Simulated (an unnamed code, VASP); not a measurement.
# CsPbBr3 in two plane-wave programs

One calculation is typed for both programs; each brings its own data sets and cutoff. How far apart do they land?

Main program and level: unnamed code; plane waves, with VASP 6.6.1 beside it; single point at PBE.

### Step 1. The structure

The structure is cubic, space group Pm-3m (No. 221). Conventional cell: a = 5.949 Å, b = 5.949 Å, c = 5.949 Å, α = 90.00°, β = 90.00°, γ = 90.00°. Pb has 6 Br at 2.97 Å nearest. Nearest to Cs lie 12 Br at 4.21 Å. Nearest to Br lie 2 Pb at 2.97 Å and 4 Cs at 4.21 Å. Farther neighbours and most contacts between anions are not listed.

### Step 2. The unnamed code: single point, PBE

The unnamed code runs on its default PAW (the set named soft_2) files.

With cell and atoms fixed, the geometry can't cause a difference; cores, projectors, grids and the points listed under the comparison can.

Contents of input.yaml:

```yaml
crystal:
  lattice:
    - [5.94863082, 0.0, 0.0]
    - [0.0, 5.94863082, 0.0]
    - [0.0, 0.0, 5.94863082]
  atoms:
    - { symbol: Pb, position: [0.5, 0.5, 0.5] }
    - { symbol: Cs, position: [0.0, 0.0, 0.0] }
    - { symbol: Br, position: [0.5, 0.5, 0.0] }
    - { symbol: Br, position: [0.5, 0.0, 0.5] }
    - { symbol: Br, position: [0.0, 0.5, 0.5] }
hamiltonian:
  xc: pbe
  pseudopotentials: { kind: paw }
kpoints:
  mp_grid: { grid: [4, 4, 4] }
scf:
  occupations: { method: gaussian, width: 0.01 }
  n_extra_bands: 5
output:
  forces: true
  stress: true
  eigenvalues: true
  write_density: true
  write_potential: true
  elf: true
  volumetric_format: npy
```

Run with:

```sh
> dft run input.yaml --threads 2 --pin off --max-ram 4608MiB --backend cpu --events-out ev --progress --plain --runs-dir out
```

Numbers of over 12 decimals in the logs are rounded to 6 here.

Output:

```text
scf.n_extra_bands = 5 over 22 filled bands (N_el = 44.0): the run solves 27 bands
Engine: dft, aarch64-unknown-linux-gnu
Pseudopotentials: kind: paw
Pseudopotential: Pb, paw, valence charge 14, recommended cutoff 420 eV (normal), Pb.paw
Pseudopotential: Cs, paw, valence charge 9, recommended cutoff 420 eV (normal), Cs.paw
Pseudopotential: Br, paw, valence charge 7, recommended cutoff 420 eV (normal), Br.paw
Functional definition: PBE
  parameter kappa = 0.804
  parameter beta = 0.066725
  exchange = pbe_x(kappa = kappa, mu = beta*pi^2/3)
  correlation = pbe_c(beta = beta)
Crystal: 5 atoms, lattice volume = 210.499 Å³
Basis set: ecut = 420 eV, 4067 PW (Γ), exchange–correlation on 80×80×80 points (8 copies of the dense FFT grid, shifted against one another)
Bands: 27, of which v1, the nominal top of the filled ones, is band 22 counted from 1 (21 counted from 0)
Symmetry: 48 space group operations
Space group: Pm-3m (ITA 221), of the structure as read, at distance tolerance 5.9e-5 Å
k-points: 10 of 64
Non-local potential: Pb, projectors of the file, l = 0: 2, l = 1: 2, l = 2: 2, l = 3: 2
Non-local potential: Cs, projectors of the file, l = 0: 3, l = 1: 2, l = 2: 2, l = 3: 2
Non-local potential: Br, projectors of the file, l = 0: 2, l = 1: 2, l = 2: 2
PAW form: soft (Blöchl's): semilocal exchange-correlation on the pseudo side does not see the compensation charge
PAW one-centre angular grid: Pb, 590 points (default); XC on 64 Gauss nodes
PAW one-centre angular grid: Cs, 194 points (default); XC on 64 Gauss nodes
PAW one-centre angular grid: Br, 110 points (default); XC on 64 Gauss nodes
Initial density: superposition of atomic densities (neutral atoms: chi_scale 0, normalization atom), corrected by the library's trained network
Initial wavefunctions: pseudopotential atomic-orbital guess
Functional: x = pbe(κ = 0.804, μ = 0.219515), c = pbe(β = 0.066725)
SCF iter   1: F=—  HF=-25933.240186 eV  |F-HF|=—  |Δ(HF+E_count)|=         —  Δρ=5.51e-4  dr2=9.17e-4  ethr=1.77e-3  ⟨swp⟩=8.9  Hψ=1463  notcnv=0
preconditioner: auto → Resta (q_TF=auto, 2.102 Å⁻¹)  ε∞=2.7  [insulator: Δε(μ)=1.692 eV  Ē_g=12.698 eV  σ=0.010 eV  W_gap=1.00  n_scr=26 (ndim 8)  ℏωp=16.6 eV  f_vac=0.061  D(μ)=0.00/eV (n_scr^D=0)  ε∞_Penn≈2.7]
SCF iter   2: F=—  HF=-25933.239586 eV  |F-HF|=—  |Δ(HF+E_count)|=   5.99e-4  Δρ=2.74e-4  dr2=1.96e-4  ethr=2.08e-6  ⟨swp⟩=3.0  Hψ=779  notcnv=0  defer=10
SCF iter   3: F=—  HF=-25933.239663 eV  |F-HF|=—  |Δ(HF+E_count)|=   7.63e-5  Δρ=9.04e-5  dr2=1.40e-5  ethr=4.44e-7  ⟨swp⟩=2.0  Hψ=505  notcnv=0  defer=10
SCF iter   4: F=—  HF=-25933.239754 eV  |F-HF|=—  |Δ(HF+E_count)|=   9.11e-5  Δρ=3.35e-5  dr2=2.52e-6  ethr=3.19e-8  ⟨swp⟩=2.0  Hψ=409  notcnv=0  defer=10
SCF iter   5: F=—  HF=-25933.239761 eV  |F-HF|=—  |Δ(HF+E_count)|=   7.11e-6  Δρ=5.26e-6  dr2=1.02e-7  ethr=5.73e-9  ⟨swp⟩=2.0  Hψ=453  notcnv=0  defer=10
SCF iter   6: F=-25933.239761 eV  HF=-25933.239761 eV  |F-HF|=6.97e-9  |Δ(HF+E_count)|=   2.77e-7  Δρ=8.35e-7  dr2=1.64e-9  ethr=2.27e-10  ⟨swp⟩=14.8  Hψ=2168  notcnv=0
SCF 1 converged in 6 iterations: F = -25933.239761 eV  dr2 = 1.64e-9
  greatest PAW one-centre occupation: 0.982 electrons in one spin orbital (limit 2), on the Pb atom at site 0 (counted from 0), in its partial waves of l = 2
SCF converged after 6 iterations
Free energy (F): -25933.239761 eV
Harris-Foulkes:  -25933.239761 eV  (|F-HF|=6.97e-9)
Internal energy: -25933.239761 eV  (E = F + TS)
E sigma→0 (E₀):  -25933.239761 eV
Fermi energy:    4.127248 eV
--- Per-component energies (eV) ---
  E_band       = -254.666901
  E_kinetic    = 828.594930
  E_local      = -2704.019297  (includes V_loc(G=0)·N_el)
  E_nonlocal   = 590.938816
  E_hartree    = 992.519717
  E_xc         = -1189.296340
  E_vxc        = -570.084768  (∫ρ·V_xc dr)
  E_paw        = -22209.273804  (= ΣΔE_a)
  E_vpaw       = -385.135691  (= ΣTr[D̂ρ^β])
  E_aug_tail   = 0.000041  (compensation charges beyond the density's cutoff)
  E_ewald      = -2242.703825
  E_smearing   = -0.000000  (= −TS)
  E_closure    = -0.000000  (closes the sum)
  Σ components = -25933.239761   (vs F -25933.239761, Δ=0.00e0)
--- Forces (eV/Å), atoms counted from 1 ---
  atom   1  Pb     0.00000000    -0.00000000     0.00000000
  atom   2  Cs    -0.00000000     0.00000000     0.00000000
  atom   3  Br     0.00000000     0.00000000     0.00000000
  atom   4  Br     0.00000000    -0.00000000     0.00000000
  atom   5  Br     0.00000000    -0.00000000     0.00000000
  max |Σ_I F_I| component: 1.46e-28 eV/Å
--- Stress (GPa, compression-positive) ---
        0.620568       0.000000       0.000000
        0.000000       0.620568       0.000000
        0.000000       0.000000       0.620568
  P = ⅓ Tr σ = 0.6206 GPa (6.206 kbar)
--- Band table (eV; the first three rows and the last of 10) ---
  k-point 0: bands = [... 18 lower, 1.3778, 1.4784, 1.4784, 1.4784, 6.4622, 7.6202, 7.6202, 8.3609, ... 1 higher]
  k-point 1: bands = [... 18 lower, 1.3185, 1.4260, 1.4260, 1.4892, 6.9870, 7.5975, 7.9829, 8.0380, ... 1 higher]
  k-point 2: bands = [... 18 lower, 1.2617, 1.3855, 1.3855, 1.9810, 5.9310, 7.8699, 8.4875, 8.5779, ... 1 higher]
  k-point 9: bands = [... 18 lower, 1.8303, 1.8303, 1.8303, 3.2877, 4.9669, 4.9669, 4.9669, 7.9571, ... 1 higher]
```

The job ended after 4.4 s (2 threads of Arm Neoverse N1, shared host; peak memory 0.46 GiB).

The column dr2 measures how far the density is from self-consistency, as an energy; F and HF (Harris–Foulkes) agree once it is small.

The run ends at a pressure of 0.62 GPa.

### Step 3. VASP: single point, PBE

The same cell, functional, mesh and smearing now go to VASP, with its own data sets and cutoff.

Lines of VASP's logs that name or quote its potential files are left out.

Contents of INCAR:

```
SYSTEM = CsPbBr3
PREC = Accurate
ENCUT = 400
EDIFF = 1E-07
NELM = 100
ISMEAR = 0
SIGMA = 0.01
LREAL = .FALSE.
ALGO = Normal
GGA = PE
NBANDS = 28
LORBIT = 11
LWAVE = .FALSE.
LCHARG = .FALSE.
KPAR = 2
```

Contents of POSCAR:

```
CsPbBr3
1.0
    5.9486308200      0.0000000000      0.0000000000
    0.0000000000      5.9486308200      0.0000000000
    0.0000000000      0.0000000000      5.9486308200
Pb Cs Br
1 1 3
Direct
    0.5000000000      0.5000000000      0.5000000000
    0.0000000000      0.0000000000      0.0000000000
    0.5000000000      0.5000000000      0.0000000000
    0.5000000000      0.0000000000      0.5000000000
    0.0000000000      0.5000000000      0.5000000000
```

Contents of KPOINTS:

```
Automatic mesh
0
Gamma
4 4 4
0 0 0
```

Potentials, in the order of the species: Pb_d, Cs_sv and Br (PBE family, release 64).

Run with:

```sh
> mpirun -np 2 vasp_std
```

Output:

```text
[banner, memory and clock lines left out]
running    2 mpi-ranks, on    1 nodes
 distrk:  each k-point on    1 cores,    2 groups
 distr:  one band on    1 cores,    1 groups

 POSCAR found type information on POSCAR PbCsBr
 POSCAR found :  3 types and       5 ions
 LDA part: xc-table for (Slater+PW92), standard interpolation
 POSCAR, INCAR and KPOINTS ok, starting setup
 FFT: planning ... GRIDC
 FFT: planning ... GRID_SOFT
 FFT: planning ... GRID
 WAVECAR not read
 entering main loop
       N       E                     dE             d eps       ncg     rms          rms(c)
DAV:   1     0.353254815770E+03    0.35325E+03   -0.16373E+04   560   0.114E+03
DAV:   2     0.230930224496E+02   -0.33016E+03   -0.31929E+03   708   0.284E+02
DAV:   3    -0.152470455251E+02   -0.38340E+02   -0.38141E+02   664   0.111E+02
DAV:   4    -0.164611768375E+02   -0.12141E+01   -0.12119E+01   700   0.260E+01
DAV:   5    -0.164930846085E+02   -0.31908E-01   -0.31894E-01   736   0.352E+00    0.405E+00
DAV:   6    -0.159007419892E+02    0.59234E+00   -0.98870E-01   808   0.963E+00    0.234E+00
DAV:   7    -0.158483061470E+02    0.52436E-01   -0.51078E-01   820   0.386E+00    0.102E+00
DAV:   8    -0.158588046475E+02   -0.10499E-01   -0.61073E-02   684   0.204E+00    0.184E-01
DAV:   9    -0.158584236064E+02    0.38104E-03   -0.91054E-03   792   0.744E-01    0.104E-01
DAV:  10    -0.158587623403E+02   -0.33873E-03   -0.10437E-03   664   0.167E-01    0.483E-02
DAV:  11    -0.158588545920E+02   -0.92252E-04   -0.20285E-04   668   0.114E-01    0.818E-03
DAV:  12    -0.158588564601E+02   -0.18681E-05   -0.35606E-05   852   0.519E-02    0.924E-03
DAV:  13    -0.158588560160E+02    0.44404E-06   -0.46232E-06   788   0.137E-02    0.308E-03
DAV:  14    -0.158588562039E+02   -0.18789E-06   -0.77375E-07   764   0.719E-03    0.119E-03
DAV:  15    -0.158588562410E+02   -0.37063E-07   -0.33444E-08   408   0.128E-03
   1 F= -.15858856E+02 E0= -.15858856E+02  d E =-.480759E-15
```

OUTCAR, selected parts (step 3):

```text
ion  position               nearest neighbor table
   1  0.500  0.500  0.500-   3 2.97   4 2.97   5 2.97   3 2.97   4 2.97   5 2.97
   2  0.000  0.000  0.000-
   3  0.500  0.500  0.000-   1 2.97   1 2.97
   4  0.500  0.000  0.500-   1 2.97   1 2.97
   5  0.000  0.500  0.500-   1 2.97   1 2.97

  LATTYP: Found a simple cubic cell.
 ALAT       =     5.9486308200

 Subroutine GETGRP returns: Found 48 space group operations
 (whereof 48 operations were pure point group operations)

The static configuration has the point symmetry O_h .

 Found     10 irreducible k-points:

   k-points           NKPTS =     10   k-points in BZ     NKDIM =     10   number of bands    NBANDS=     28

   dimension x,y,z NGX =    40 NGY =   40 NGZ =   40
   dimension x,y,z NGXF=    80 NGYF=   80 NGZF=   80

   ENCUT  =  400.0 eV  29.40 Ry    5.42 a.u.   9.70  9.70  9.70*2*pi/ulx,y,z

   NELECT =      44.0000    total number of electrons

 k-points in reciprocal lattice and weights: Automatic mesh
   0.00000000  0.00000000  0.00000000       0.016
   0.25000000  0.00000000  0.00000000       0.094
   0.50000000  0.00000000  0.00000000       0.047
   0.25000000  0.25000000  0.00000000       0.188
   0.50000000  0.25000000  0.00000000       0.188
   0.50000000  0.50000000  0.00000000       0.047
   0.25000000  0.25000000  0.25000000       0.125
   0.50000000  0.25000000  0.25000000       0.188
   0.50000000  0.50000000  0.25000000       0.094
   0.50000000  0.50000000  0.50000000       0.016

 average (electrostatic) potential at core
       1 -96.3221       2 -50.2302       3 -64.0975       4 -64.0975       5 -64.0975

 E-fermi :   0.9128

 k-point     1 :       0.0000    0.0000    0.0000
  band No.  band energies     occupation
    ...
     18      -1.0361      2.00000
     19      -1.0361      2.00000
     20      -0.9370      2.00000
     21      -0.9370      2.00000
     22      -0.9370      2.00000
     23       4.0446      0.00000
     24       5.2033      0.00000
     25       5.2033      0.00000
     26       5.9439      0.00000
     27       5.9439      0.00000
    ...

 k-point     2 :       0.2500    0.0000    0.0000
  band No.  band energies     occupation
    ...
     18      -1.0996      2.00000
     19      -1.0961      2.00000
     20      -0.9893      2.00000
     21      -0.9893      2.00000
     22      -0.9278      2.00000
     23       4.5692      0.00000
     24       5.1781      0.00000
     25       5.5675      0.00000
     26       5.6223      0.00000
     27       6.1365      0.00000
    ...

 k-point     3 :       0.5000    0.0000    0.0000
  band No.  band energies     occupation
    ...
     18      -1.1761      2.00000
     19      -1.1535      2.00000
     20      -1.0300      2.00000
     21      -1.0300      2.00000
     22      -0.4408      2.00000
     23       3.5129      0.00000
     24       5.4527      0.00000
     25       6.0726      0.00000
     26       6.1613      0.00000
     27       6.1748      0.00000
    ...

  Total        0.7639894      0.7639894      0.7639894      0.0000000      0.0000000     -0.0000000
  in kB        5.8149618      5.8149618      5.8149618      0.0000000      0.0000000     -0.0000000
  external PRESSURE =       5.8149618 kB  Pullay stress =       0.0000000 kB

  energy-cutoff  :      400.00
  volume of cell :      210.50
      direct lattice vectors                 reciprocal lattice vectors
     5.948630820  0.000000000  0.000000000     0.168105910  0.000000000  0.000000000
     0.000000000  5.948630820  0.000000000     0.000000000  0.168105910  0.000000000
     0.000000000  0.000000000  5.948630820     0.000000000  0.000000000  0.168105910

 POSITION                                       TOTAL-FORCE (eV/Angst)
 -----------------------------------------------------------------------------------
      2.97432      2.97432      2.97432         0.000000      0.000000      0.000000
      0.00000      0.00000      0.00000         0.000000      0.000000      0.000000
      2.97432      2.97432      0.00000         0.000000      0.000000      0.000000
      2.97432      0.00000      2.97432         0.000000      0.000000      0.000000
      0.00000      2.97432      2.97432         0.000000      0.000000      0.000000
 -----------------------------------------------------------------------------------
    total drift:                               -0.000000      0.000000     -0.000000

  FREE ENERGIE OF THE ION-ELECTRON SYSTEM (eV)
  ---------------------------------------------------
  free  energy   TOTEN  =       -15.8588562410 eV

  energy  without entropy=      -15.8588562410  energy(sigma->0) =      -15.85885624

 total charge
# of ion       s       p       d       tot
------------------------------------------
    1        1.506   0.451   9.850  11.807
    2        1.838   4.712   0.010   6.560
    3        1.610   3.255   0.007   4.871
    4        1.610   3.255   0.007   4.871
    5        1.610   3.255   0.007   4.871
--------------------------------------------------
tot          8.173  14.926   9.880  32.980

[... 3 further parts left out ...]
```

The run ends at a pressure of 0.58 GPa.

### Step 4. Comparison

Known differences besides the PAW data sets themselves: the cutoff is 420 eV in the unnamed code and 400 eV in VASP; VASP leaves aspherical gradient terms in its spheres out (LASPH is not set), the unnamed code keeps them. Total energies have different zeros and are not compared.

Compared:

```csv
quantity,unnamed code,VASP,difference
pressure (GPa),0.62,0.58,+0.04
gap on the k mesh (eV),1.679,1.687,-0.008
```

The unnamed code's pressure holds a Pulay correction of 0.01 GPa; VASP's holds none.

### Step 5. What came out

| Property | Result |
| --- | --- |
| difference in gap on the k mesh (single point, PBE) | -0.0080 eV |

What this shows: The difference in gap on the k mesh is -0.0080 eV (single point, PBE), within the 0.08 eV picked in this series as the mark of a large difference. 1 further run on this material is not shown. Differences of this kind measure data sets and numerical settings, not the functional's error against experiment.

[Lines on the potential files, build, host, timing and source positions are cut from VASP's logs without a mark.]

[Logs are printed without paths, hosts, clocks, repeated set-up lines and the standing remarks that a program may print on its own settings, such as how far it seeks lower states.]

[Hosts, paths, dates, database ids (printed as entryN), source tags and the programs' standing remarks are cut or masked in the printed files.]
